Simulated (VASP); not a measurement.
# ZnNi (P4/mmm) in VASP: a series of runs

Runs on ZnNi. Level: r2SCAN. Tasks: single point.

Everything below comes from runs of VASP 6.6.1. Logs are shortened: lines on timing, memory, paths and dates and some standing lists are left out, and cuts for length are marked.

## Step 1: The cell of the first run

The structure is tetragonal, space group P4/mmm (No. 123). Conventional cell: a = 2.754 Å, b = 2.754 Å, c = 3.214 Å, α = 90.00°, β = 90.00°, γ = 90.00°. Zn (site symmetry 4/mmm) has 8 Ni at 2.52 Å and 6 Zn at 2.75 to 3.21 Å within 3.3 Å. Ni (site symmetry 4/mmm) has 8 Zn at 2.52 Å and 6 Ni at 2.75 to 3.21 Å within 3.3 Å.

## Step 2: Single point, r2SCAN, collinear spin, zero start

File POSCAR:

```
ZnNi
1.0
    2.7541809100      0.0000000000      0.0000000000
    0.0000000000      2.7541809100      0.0000000000
    0.0000000000      0.0000000000      3.2140000000
Zn Ni
1 1
Direct
    0.5000000000      0.5000000000      0.5000000000
    0.0000000000      0.0000000000      0.0000000000
```

File INCAR.step1:

```
ALGO = Normal ; EDIFF = 1E-4
ENCUT = 520 ; GGA = PE
ISMEAR = -1 ; ISPIN = 2
LASPH = True ; LCHARG = False
LMAXMIX = 4 ; LREAL = False
LWAVE = True ; MAGMOM = 0 0
NBANDS = 22 ; NELM = 150
NUPDOWN = 0.0 ; PREC = Accurate
SIGMA = 0.1
```

File INCAR.step2:

```
ALGO = Normal ; EDIFF = 1E-7
ENCUT = 520 ; ISIF = 2
ISMEAR = -1 ; ISPIN = 2
ISTART = 1 ; LASPH = True
LCHARG = False ; LMAXMIX = 4
LMIXTAU = True ; LORBIT = 11
LREAL = False ; LWAVE = False
MAGMOM = 0 0 ; METAGGA = R2SCAN
NBANDS = 22 ; NELM = 150
NUPDOWN = 0.0 ; PREC = Accurate
SIGMA = 0.1
```

File KPOINTS:

```
k-points
0
Gamma
  12 12 10
```

Potentials or basis: VASP PAW PBE potentials, release 64 (Zn, Ni).

Command:

```
> cat potpaw_PBE.64/Zn/POTCAR potpaw_PBE.64/Ni/POTCAR > POTCAR
> cp INCAR.step1 INCAR
> mpirun -np 1 vasp_std > vasp.out
> cp INCAR.step2 INCAR
> mpirun -np 1 vasp_std > vasp.out
```

OUTCAR:

```text
EDIFF = 1E-7
   ENCUT = 520
   ISIF = 2
   ISMEAR = -1
   ISPIN = 2
   ISTART = 1
   LASPH = True
   LORBIT = 11
   LREAL = False
   METAGGA = R2SCAN
   NELM = 150
   NUPDOWN = 0.0
   PREC = Accurate

 ion  position               nearest neighbor table
   1  0.500  0.500  0.500-   2 2.52   2 2.52   2 2.52   2 2.52   2 2.52   2 2.52   2 2.52   2 2.52

   2  0.000  0.000  0.000-   1 2.52   1 2.52   1 2.52   1 2.52   1 2.52   1 2.52   1 2.52   1 2.52

  LATTYP: Found a simple tetragonal cell.
 ALAT       =     2.7541809100
 C/A-ratio  =     1.1669531178

  Lattice vectors:

 A1 = (   2.7541809100,   0.0000000000,   0.0000000000)
 A2 = (   0.0000000000,   2.7541809100,   0.0000000000)
 A3 = (   0.0000000000,   0.0000000000,   3.2140000000)

Analysis of symmetry for initial positions (statically):
=====================================================================
 Subroutine PRICEL returns:
 Original cell was already a primitive cell.

 Routine SETGRP: Setting up the symmetry group for a
 simple tetragonal supercell.

 Subroutine GETGRP returns: Found 16 space group operations
 (whereof 16 operations were pure point group operations)
 out of a pool of 16 trial point group operations.

The static configuration has the point symmetry D_4h.

Analysis of symmetry for dynamics (positions and initial velocities):
=====================================================================
 Subroutine PRICEL returns:
 Original cell was already a primitive cell.

 Routine SETGRP: Setting up the symmetry group for a
 simple tetragonal supercell.

 Subroutine GETGRP returns: Found 16 space group operations
 (whereof 16 operations were pure point group operations)
 out of a pool of 16 trial point group operations.

The dynamic configuration has the point symmetry D_4h.

Analysis of structural, dynamic, and magnetic symmetry:
=====================================================================
 Subroutine PRICEL returns:
 Original cell was already a primitive cell.

 Routine SETGRP: Setting up the symmetry group for a
 simple tetragonal supercell.

 Subroutine GETGRP returns: Found 16 space group operations
 (whereof 16 operations were pure point group operations)
 out of a pool of 16 trial point group operations.

The overall configuration has the point symmetry D_4h.

 Subroutine INISYM returns: Found 16 space group operations
 (whereof 16 operations are pure point group operations),
 and found     1 'primitive' translations

[... 114 lines left out ...]
     AMIX_MAG =   1.60;   BMIX_MAG =  1.00
  volume/ion in A,a.u.               =      12.19        82.26
  Fermi-wavevector in a.u.,A,eV,Ry     =   1.581996  2.989539 34.051467  2.502712
  Thomas-Fermi vector in A             =   2.681987
   LORBIT       =     11    0 simple, 1 ext, 2 COOP (PROOUT), +10 PAW based schemes
   METAGGA = R2SCAN    functional components
   LHFCALC =     F    Hartree Fock is set to
   AEXX    =    0.0000 exact exchange contribution
   IVDW    =     0    specifies the selected vdW correction
   LEPSILON=     F    determine dielectric tensor
   LRPA    =     F    only Hartree local field effects (RPA)
 spin polarized calculation
  energy-cutoff  :      520.00
  volume of cell :       24.38
 maximum number of plane-waves:       672
   NGX = 11   NGY = 11   NGZ = 11

 number of electron      21.9999995 magnetization       0.0000000

 number of electron      21.9999995 magnetization      -0.0000000

 Free energy of the ion-electron system (eV)
  ---------------------------------------------------
  ext. energy  EPLUGINS =         0.00000000
  ---------------------------------------------------
  free energy    TOTEN  =       -21.34364285 eV

  energy without entropy =      -21.32039715  energy(sigma->0) =      -21.33202000

 E-fermi :   5.7860     XC(G=0): -13.8013

 val. band max:        5.7830025949   @ k =   0.0833   0.0000   0.3000
 cond. band min:       5.8220184880   @ k =   0.4167   0.4167   0.2000
 fundamental gap:      0.0390158931
 Fermi energy:         5.7859711306

 spin component 1

 k-point     1 :       0.0000    0.0000    0.0000
  band No.  band energies     occupation
      1      -4.5832      1.00000
      2      -2.1278      1.00000
      3      -2.0419      1.00000
      4      -1.2833      1.00000
      5      -1.2833      1.00000
      6      -1.1321      1.00000
[... 589 lines left out ...]
     21      28.6350      0.00000
     22      31.1447      0.00000

 [... further k-points ...]

 spin component 2

 k-point     1 :       0.0000    0.0000    0.0000
  band No.  band energies     occupation
      1      -4.5832      1.00000
      2      -2.1278      1.00000
      3      -2.0419      1.00000
      4      -1.2833      1.00000
      5      -1.2833      1.00000
      6      -1.1321      1.00000
[... 589 lines left out ...]
     21      28.6350      0.00000
     22      31.1447      0.00000

 [... further k-points ...]

------------------------ aborting loop because EDIFF is reached ----------------------------------------

  FORCE on cell =-STRESS in cart. coord.  units (eV):
  Direction    XX          YY          ZZ          XY          YZ          ZX
  --------------------------------------------------------------------------------------
  -------------------------------------------------------------------------------------
  Total       -1.1096873     -1.1096873     -0.9925074      0.0000000     -0.0000000      0.0000000
  in kB      -72.9256630    -72.9256630    -65.2249202      0.0000000     -0.0000000      0.0000000
  external PRESSURE =     -70.3587487 kB  Pullay stress =       0.0000000 kB

 VOLUME and BASIS-vectors are now :
 -----------------------------------------------------------------------------
  energy-cutoff  :      520.00
  volume of cell :       24.38
      direct lattice vectors                 reciprocal lattice vectors
     2.754180910  0.000000000  0.000000000     0.363084355  0.000000000  0.000000000
     0.000000000  2.754180910  0.000000000     0.000000000  0.363084355  0.000000000
     0.000000000  0.000000000  3.214000000     0.000000000  0.000000000  0.311138768

 POSITION                                       TOTAL-FORCE (eV/Angst)
 -----------------------------------------------------------------------------------
      1.37709      1.37709      1.60700         0.000000      0.000000      0.000000
      0.00000      0.00000      0.00000         0.000000      0.000000      0.000000
 -----------------------------------------------------------------------------------
    total drift:                               -0.000000      0.000000      0.000000

  FREE ENERGIE OF THE ION-ELECTRON SYSTEM (eV)
  ---------------------------------------------------
  free  energy   TOTEN  =       -21.3436428457 eV

  energy  without entropy=      -21.3203971543  energy(sigma->0) =      -21.33202000

 total charge

# of ion       s       p       d       tot
------------------------------------------
    1        0.597   0.547   9.757  10.901
    2        0.431   0.428   8.439   9.299
--------------------------------------------------
tot          1.028   0.975  18.197  20.200

 magnetization (x)

# of ion       s       p       d       tot
------------------------------------------
    1        0.000   0.000  -0.000   0.000
    2        0.000   0.000  -0.000  -0.000
--------------------------------------------------
tot          0.000   0.000  -0.000  -0.000
```

OUTCAR.step1:

```text
EDIFF = 1E-4
   ENCUT = 520
   GGA = PE
   ISMEAR = -1
   ISPIN = 2
[... 1446 lines left out ...]
      1.37709      1.37709      1.60700         0.000000      0.000000      0.000000
      0.00000      0.00000      0.00000         0.000000      0.000000      0.000000
 -----------------------------------------------------------------------------------
    total drift:                               -0.000000      0.000000      0.000000

  FREE ENERGIE OF THE ION-ELECTRON SYSTEM (eV)
  ---------------------------------------------------
  free  energy   TOTEN  =        -7.0948038093 eV

  energy  without entropy=       -7.0702367899  energy(sigma->0) =       -7.08252030
```

It took 9.3 min on 1 thread of Intel Xeon 8259CL, shared host; peak memory 0.25 GiB.

Results:

```yaml
Free_energy: -21.3436 eV
Pressure: -7.0 GPa
Net_moment: 0.00 μB per cell
Valence_electrons_inside_the_program's_atomic_spheres: Zn 10.90; Ni 9.30
```

Caveat: the cell stands under tension; the PAW data sets were made with another functional, which shifts forces and pressure a little; the total moment is fixed, so each spin has its own Fermi level.

## Step 3: Single point, r2SCAN, collinear spin, ferromagnetic start

POSCAR is that of step 2.

File INCAR.step1:

```
SYSTEM = ZnNi
PREC = Accurate
ENCUT = 520
ISMEAR = -1
SIGMA = 0.1
LREAL = .False.
LASPH = .True.
NELM = 150
ISPIN = 2
MAGMOM = 0.01 0.32
NUPDOWN = 0.3
LMAXMIX = 4
NBANDS = 22
GGA = PE
ALGO = Normal
EDIFF = 1E-4
LWAVE = .True.
LCHARG = .False.
```

File INCAR.step2:

```
SYSTEM = ZnNi
PREC = Accurate
ENCUT = 520
EDIFF = 1E-6
ISMEAR = -1
SIGMA = 0.1
LREAL = .False.
LASPH = .True.
NELM = 150
ALGO = Normal
ISIF = 2
LWAVE = .False.
LCHARG = .False.
ISPIN = 2
MAGMOM = 0.01 0.32
LORBIT = 11
NUPDOWN = 0.3
LMAXMIX = 4
METAGGA = R2SCAN
LMIXTAU = .True.
NBANDS = 22
ISTART = 1
```

File KPOINTS:

```
Automatic mesh
0
Gamma
  12 12 10
  0 0 0
```

Potentials or basis: VASP PAW PBE potentials, release 64 (Zn, Ni).

Command:

```
> cat potpaw_PBE.64/Zn/POTCAR potpaw_PBE.64/Ni/POTCAR > POTCAR
> cp INCAR.step1 INCAR
> mpirun -np 1 vasp_std > vasp.out
> cp INCAR.step2 INCAR
> mpirun -np 1 vasp_std > vasp.out
```

OUTCAR:

```text
SYSTEM = ZnNi
   PREC = Accurate
   ENCUT = 520
   EDIFF = 1E-6
   ISMEAR = -1
   LREAL = .False.
   LASPH = .True.
   NELM = 150
   ISIF = 2
   ISPIN = 2
   LORBIT = 11
   NUPDOWN = 0.3
   METAGGA = R2SCAN
   ISTART = 1

 ion  position               nearest neighbor table
   1  0.500  0.500  0.500-   2 2.52   2 2.52   2 2.52   2 2.52   2 2.52   2 2.52   2 2.52   2 2.52

   2  0.000  0.000  0.000-   1 2.52   1 2.52   1 2.52   1 2.52   1 2.52   1 2.52   1 2.52   1 2.52

  LATTYP: Found a simple tetragonal cell.
 ALAT       =     2.7541809100
 C/A-ratio  =     1.1669531178

  Lattice vectors:

 A1 = (   2.7541809100,   0.0000000000,   0.0000000000)
 A2 = (   0.0000000000,   2.7541809100,   0.0000000000)
[... 1416 lines left out ...]
  energy-cutoff  :      520.00
  volume of cell :       24.38
      direct lattice vectors                 reciprocal lattice vectors
     2.754180910  0.000000000  0.000000000     0.363084355  0.000000000  0.000000000
     0.000000000  2.754180910  0.000000000     0.000000000  0.363084355  0.000000000
     0.000000000  0.000000000  3.214000000     0.000000000  0.000000000  0.311138768

 POSITION                                       TOTAL-FORCE (eV/Angst)
 -----------------------------------------------------------------------------------
      1.37709      1.37709      1.60700         0.000000      0.000000      0.000000
      0.00000      0.00000      0.00000         0.000000      0.000000      0.000000
 -----------------------------------------------------------------------------------
    total drift:                               -0.000000      0.000000      0.000000

  FREE ENERGIE OF THE ION-ELECTRON SYSTEM (eV)
  ---------------------------------------------------
  free  energy   TOTEN  =       -21.3060196510 eV

  energy  without entropy=      -21.2745797103  energy(sigma->0) =      -21.29029968

 total charge

# of ion       s       p       d       tot
------------------------------------------
    1        0.596   0.550   9.757  10.903
    2        0.434   0.431   8.429   9.294
--------------------------------------------------
tot          1.030   0.981  18.186  20.197

 magnetization (x)

# of ion       s       p       d       tot
------------------------------------------
    1        0.001   0.007   0.001   0.009
    2        0.009   0.009   0.265   0.283
--------------------------------------------------
tot          0.009   0.016   0.267   0.293
```

Run time: 8 min. Hardware: 1 thread of Intel Xeon 8259CL, shared host; peak memory 0.25 GiB.

Results:

```yaml
Free_energy: -21.3060 eV
Pressure: -6.4 GPa
Net_moment: 0.30 μB per cell
Site_moments: Zn +0.01; Ni +0.28 μB
Valence_electrons_inside_the_program's_atomic_spheres: Zn 10.90; Ni 9.29
```

Caveat: the cell stands under tension; the PAW data sets were made with another functional, which shifts forces and pressure a little; the total moment is fixed, so each spin has its own Fermi level.

## Step 4: Single point, r2SCAN, collinear spin, ferromagnetic start

POSCAR is that of step 3.

File INCAR.step1:

```
SYSTEM = ZnNi
PREC = Accurate ; ENCUT = 520
ISMEAR = -1 ; SIGMA = 0.1
LREAL = .False. ; LASPH = .True.
NELM = 150 ; ISPIN = 2
MAGMOM = 0.01 0.63 ; NUPDOWN = 0.6
LMAXMIX = 4 ; NBANDS = 22
GGA = PE ; ALGO = Normal
EDIFF = 1E-4 ; LWAVE = .True.
LCHARG = .False.
```

File INCAR.step2:

```
SYSTEM = ZnNi
PREC = Accurate ; ENCUT = 520
EDIFF = 1E-6 ; ISMEAR = -1
SIGMA = 0.1 ; LREAL = .False.
LASPH = .True. ; NELM = 150
ALGO = Normal ; ISIF = 2
LWAVE = .False. ; LCHARG = .False.
ISPIN = 2 ; MAGMOM = 0.01 0.63
LORBIT = 11 ; NUPDOWN = 0.6
LMAXMIX = 4 ; METAGGA = R2SCAN
LMIXTAU = .True. ; NBANDS = 22
ISTART = 1
```

KPOINTS is that of step 3.

Command:

```
> cat potpaw_PBE.64/Zn/POTCAR potpaw_PBE.64/Ni/POTCAR > POTCAR
> cp INCAR.step1 INCAR
> mpirun -np 1 vasp_std > vasp.out
> cp INCAR.step2 INCAR
> mpirun -np 1 vasp_std > vasp.out
```

Run time: 8.1 min. Hardware: 1 thread of Intel Xeon 8259CL, shared host; peak memory 0.25 GiB.

Results (log left out):

```
Free energy                                           : -21.2200 eV
Pressure                                              : -4.9 GPa
Net moment                                            : 0.60 μB per cell
Site moments                                          : Zn +0.02; Ni +0.57 μB
Valence electrons inside the program's atomic spheres : Zn 10.91; Ni 9.28
```

Stress tensor (GPa, compression positive):
```
-3.79  0.00  0.00
 0.00 -3.79  0.00
 0.00  0.00 -7.21
```

Caveat: the cell stands under tension; the PAW data sets were made with another functional, which shifts forces and pressure a little; the total moment is fixed, so each spin has its own Fermi level.

## Step 5: Summary

```tsv
spin	fixed moment (μB)	pressure (GPa)	moment (μB)
collinear, zero start	0.0	-7.0	0.00
collinear, ferromagnetic start	0.3	-6.4	0.30
collinear, ferromagnetic start	0.6	-4.9	0.60
```

Alike in all rows: task single point; level r2SCAN; potentials or basis VASP PAW PBE potentials, release 64 (Zn, Ni); cell as given; k mesh 12 × 12 × 10; cutoff (eV) 520; smearing fermi-dirac 0.1 eV.

Caveats: the cell stands under tension; the PAW data sets were made with another functional, which shifts forces and pressure a little; the total moment is fixed, so each spin has its own Fermi level.

Total energies depend on the potentials used, so only differences within one code and one set of settings carry meaning.
